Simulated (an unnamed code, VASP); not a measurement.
# NiS in two plane-wave programs, part 3 of 3

Aim: how closely do two programs agree when they are given the same cell, functional and k mesh? The cell is taken from a series of VASP runs on this material, whose earlier steps may have relaxed, scaled or displaced it; both programs get it as it stands.

VASP 6.6.1 and the unnamed code.

So far. Step 4 (Side by side): The walks stopped with 0.00 GPa left in the unnamed code and 0.02 GPa in VASP; each walk ends within a tolerance, so the volume difference is uncertain by about these residues over the bulk modulus, most in soft cells.

## 5. VASP: band structure, HSE06

Level of this step: HSE06, spin-polarised from an antiferromagnetic start; plane waves and PAW (Ni, S) (VASP).

With cell and atoms fixed, the geometry can't cause a difference; cores, projectors, grids and the points listed under the comparison can. The cell compared in this pair holds 54.83 Å³, against 49.60 Å³ for the pair before.

The run reads the wave functions of an earlier VASP run, which isn't shown here.

INCAR reads:

```
SYSTEM = NiS
PREC = Accurate
ENCUT = 350
EDIFF = 1E-06
NELM = 100
ISMEAR = 0
SIGMA = 0.03
LREAL = .FALSE.
ALGO = Normal
LHFCALC = .TRUE.
AEXX = 0.25
GGA = PE
HFSCREEN = 0.2
LASPH = .TRUE.
NBANDS = 24
ISPIN = 2
MAGMOM = 1 -1 0 0
LMAXMIX = 4
PRECFOCK = Fast
LORBIT = 11
LWAVE = .FALSE.
LCHARG = .FALSE.
KPAR = 4
```

POSCAR reads:

```
NiS
1.0
    3.4395000000      0.0000000000      0.0000000000
   -1.7197500000      2.9786943763      0.0000000000
    0.0000000000      0.0000000000      5.3514000000
Ni S
2 2
Direct
    0.0000000000      0.0000000000      0.5000000000
    0.0000000000      0.0000000000      0.0000000000
    0.6666666667      0.3333333333      0.7500000000
    0.3333333333      0.6666666667      0.2500000000
```

KPOINTS reads:

```
Automatic mesh
0
Gamma
5 5 3
0 0 0
```

KPOINTS_OPT reads:

```
Line mode
10
Line-mode
Reciprocal
  0.00000000   0.00000000   0.00000000 GAMMA
  0.50000000   0.00000000   0.00000000 M

  0.50000000   0.00000000   0.00000000 M
  0.33333333   0.33333333   0.00000000 K

  0.33333333   0.33333333   0.00000000 K
  0.00000000   0.00000000   0.00000000 GAMMA

  0.00000000   0.00000000   0.00000000 GAMMA
  0.00000000   0.00000000   0.50000000 A

  0.00000000   0.00000000   0.50000000 A
  0.50000000   0.00000000   0.50000000 L

  0.50000000   0.00000000   0.50000000 L
  0.33333333   0.33333333   0.50000000 H

  0.33333333   0.33333333   0.50000000 H
  0.00000000   0.00000000   0.50000000 A

  0.50000000   0.00000000   0.50000000 L
  0.50000000   0.00000000   0.00000000 M

  0.33333333   0.33333333   0.00000000 K
  0.33333333   0.33333333   0.50000000 H
```

PAW data sets: Ni and S (PBE family, release 64).

Started as:

```
$ mpirun -np 4 vasp_std
```

Numbers of over 12 decimals in the logs are rounded to 6 here.

The program printed:

```text
[banner, memory and clock lines left out]
running    4 mpi-ranks, on    1 nodes
[...]
LDA part: xc-table for (Slater+PW92), standard interpolation
 found WAVECAR, reading the header
 POSCAR, INCAR and KPOINTS ok, starting setup
[...]
reading WAVECAR
 the WAVECAR file was read successfully
 initial charge from wavefunction
 entering main loop
       N       E                     dE             d eps       ncg     rms          rms(c)
DAV:   1    -0.242791006164E+02   -0.24279E+02   -0.11692E+00  1296   0.283E+01    0.405E+00
DAV:   2    -0.242380946227E+02    0.41006E-01   -0.13810E+00  1152   0.273E+01    0.289E+00
DAV:   3    -0.241830527832E+02    0.55042E-01   -0.57755E-01  1120   0.171E+01    0.171E+00
DAV:   4    -0.241958408557E+02   -0.12788E-01   -0.12026E-01  1024   0.798E+00    0.125E+00
[...]
DAV:  17    -0.262659120409E+02    0.41113E-05   -0.14130E-06   784   0.179E-02    0.480E-02
DAV:  18    -0.262659107518E+02    0.12891E-05   -0.10413E-06   696   0.110E-02    0.279E-02
DAV:  19    -0.262659104019E+02    0.34994E-06   -0.34526E-07   680   0.641E-03
   1 F= -.26265910E+02 E0= -.26265910E+02  d E =-.670890E-14  mag=     0.0000
 Start KPOINTS_OPT (optional k-point list driver)
k-point batch [1-10\90]
       N       E                     dE             ncg
DAV:   1     0.312650856634E+04   -0.15577E+04      976
DAV:   2     0.908864990298E+03   -0.22176E+04      984
DAV:   3     0.717604206417E+03   -0.19126E+03     1192
DAV:   4     0.709718810239E+03   -0.78854E+01     1192
DAV:   5     0.709528404827E+03   -0.19041E+00     1296
DAV:   6     0.709520636024E+03   -0.77688E-02     1304
DAV:   7     0.709520361408E+03   -0.27462E-03     1272
DAV:   8     0.709520350876E+03   -0.10532E-04      928
DAV:   9     0.709520350409E+03   -0.46714E-06      856
[...]
k-point batch [81-90\90]
       N       E                     dE             ncg
DAV:   1     0.291919958173E+04   -0.76240E+04      968
DAV:   2     0.791164122365E+03   -0.21280E+04     1040
DAV:   3     0.625367798367E+03   -0.16580E+03     1160
DAV:   4     0.619839827850E+03   -0.55280E+01     1192
DAV:   5     0.619701860902E+03   -0.13797E+00     1272
DAV:   6     0.619696486328E+03   -0.53746E-02     1408
DAV:   7     0.619696331774E+03   -0.15455E-03     1312
DAV:   8     0.619696326967E+03   -0.48074E-05      920
DAV:   9     0.619696326788E+03   -0.17838E-06      824
```

Parts of OUTCAR (step 5):

```text
 POSITION                                       TOTAL-FORCE (eV/Angst)
 -----------------------------------------------------------------------------------
      0.00000      0.00000      2.67570         0.000000      0.000000      0.000000
      0.00000      0.00000      0.00000         0.000000      0.000000      0.000000
      1.71975      0.99290      4.01355        -0.000000      0.000000      0.000000
     -0.00000      1.98580      1.33785        -0.000000     -0.000000     -0.000000
 -----------------------------------------------------------------------------------
    total drift:                               -0.000029      0.000042     -0.000047

  FREE ENERGIE OF THE ION-ELECTRON SYSTEM (eV)
  ---------------------------------------------------
  free  energy   TOTEN  =       -26.2659104019 eV

  energy  without entropy=      -26.2659104019  energy(sigma->0) =      -26.26591040

 magnetization (x)
# of ion       s       p       d       tot
------------------------------------------
    1       -0.012  -0.026   1.398   1.360
    2        0.012   0.026  -1.398  -1.360
    3        0.000   0.000   0.000   0.000
    4        0.000   0.000   0.000   0.000
--------------------------------------------------
tot          0.000   0.000   0.000   0.000

[... 3 further parts left out ...]
[key lines of the parts left out:]
E-fermi :   7.5456
```

## 6. The unnamed code: band structure, HSE06

The same cell, functional, mesh and smearing now go to the unnamed code, which takes its cutoff from its data sets.

The cell is taken from a series of VASP runs on this material, whose earlier steps may have relaxed, scaled or displaced it; both programs get it as it stands.

input.yaml reads:

```yaml
crystal:
  lattice:
    - [3.4395, 0.0, 0.0]
    - [-1.71975, 2.9786943763, 0.0]
    - [0.0, 0.0, 5.3514]
  atoms:
    - { symbol: Ni, position: [0.0, 0.0, 0.5], spin: 1.0 }
    - { symbol: Ni, position: [0.0, 0.0, 0.0], spin: -1.0 }
    - { symbol: S, position: [0.6666666667, 0.3333333333, 0.75] }
    - { symbol: S, position: [0.3333333333, 0.6666666667, 0.25] }
hamiltonian:
  xc: { exchange: pbe, correlation: pbe, exx: { coeff: 0.25, omega: 0.2 } }
  pseudopotentials: { kind: paw }
magnetization:
  spin_polarized: true
kpoints:
  mp_grid: { grid: [5, 5, 3] }
  band_path:
    path:
      - [0.0, 0.0, 0.0]
      - [0.44444, 0.0, 0.0]
      - [0.38889, 0.22222, 0.0]
      - [0.18519, 0.18519, 0.0]
      - [0.0, 0.0, 0.11111]
      - [0.0, 0.0, 0.5]
      - [0.44444, 0.0, 0.5]
      - [0.38889, 0.22222, 0.5]
      - [0.18519, 0.18519, 0.5]
      - [0.5, 0.0, 0.38889]
      - [0.33333, 0.33333, 0.0]
      - [0.33333, 0.33333, 0.5]
    npoints: 1
scf:
  occupations: { method: gaussian, width: 0.03 }
  n_extra_bands: 11
output:
  forces: true
  stress: true
  eigenvalues: true
```

Started as:

```
$ dft run input.yaml --threads 4 --pin off --max-ram 9216MiB --backend cpu --events-out ev --progress --plain --runs-dir out
```

The program printed:

```text
[...]
k-point 0 ↑: bands = [... 20 lower, 10.0823, 10.9589, 10.9589, 11.7001, 15.1244, 15.1244, 16.9665, 17.7839, ... 7 higher]
  k-point 1 ↑: bands = [... 20 lower, 9.4669, 10.0547, 11.7613, 11.7613, 15.0724, 15.0724, 17.7836, 18.8340, ... 7 higher]
  k-point 2 ↑: bands = [... 20 lower, 9.6846, 9.7695, 10.5760, 11.6614, 14.7175, 15.1580, 18.2727, 19.4371, ... 7 higher]
  k-point 11 ↓: bands = [... 20 lower, 8.9415, 9.1762, 10.1474, 10.6015, 14.5157, 15.1977, 17.6833, 19.3438, ... 7 higher]
[key lines of the parts left out:]
Magnetization: 0.0000 μB (24.0000 up, 24.0000 down)
Free energy (F): -13483.449938 eV
Fermi energy:    12.982730 eV
P = ⅓ Tr σ = 7.2731 GPa (72.731 kbar)
```

Elapsed: 84 s, on 4 threads of Arm Neoverse V1, shared host; peak memory 0.99 GiB.

## 7. Comparison

What differs besides the data sets and the points named for the pairs above, as far as they apply: exact exchange at q = 0 is treated differently, which shows on coarse meshes; VASP keeps PBE cores, the unnamed code makes them for the functional; the cutoff is 420 eV in the unnamed code and 350 eV in VASP; VASP takes a coarser grid for exact exchange (PRECFOCK = Fast); site moments are counted in spheres of each program's own size. Total energies have different zeros and are not compared.

Both answers:

```
          quantity  unnamed  VASP  difference
moment on Ni1 (μB)    1.42   1.36       +0.06
moment on Ni2 (μB)   -1.42  -1.36       -0.06
```

## 8. Results

* difference in edge c after relaxation, in the typed setting (relaxation of cell and atoms, LDA): -0.074 %
* difference in moment on Ni1 (band structure, HSE06): 0.063 μB

The difference in edge c after relaxation, in the typed setting is -0.074 % (relaxation of cell and atoms, LDA), within the 1.2 % picked in this series as the mark of a large difference, as far as the stopping tolerances let one tell. Such differences can come from data sets, numerical settings and the points named under the comparisons, not from the functional's error against experiment.

[Lines on the potential files, build, host, timing and source positions are cut from VASP's logs without a mark.]

[Logs are printed without paths, hosts, clocks, repeated set-up lines and the standing remarks that a program may print on its own settings, such as how far it seeks lower states.]

[Hosts, paths, dates, database ids (printed as entryN), source tags and the programs' standing remarks are cut or masked in the printed files.]
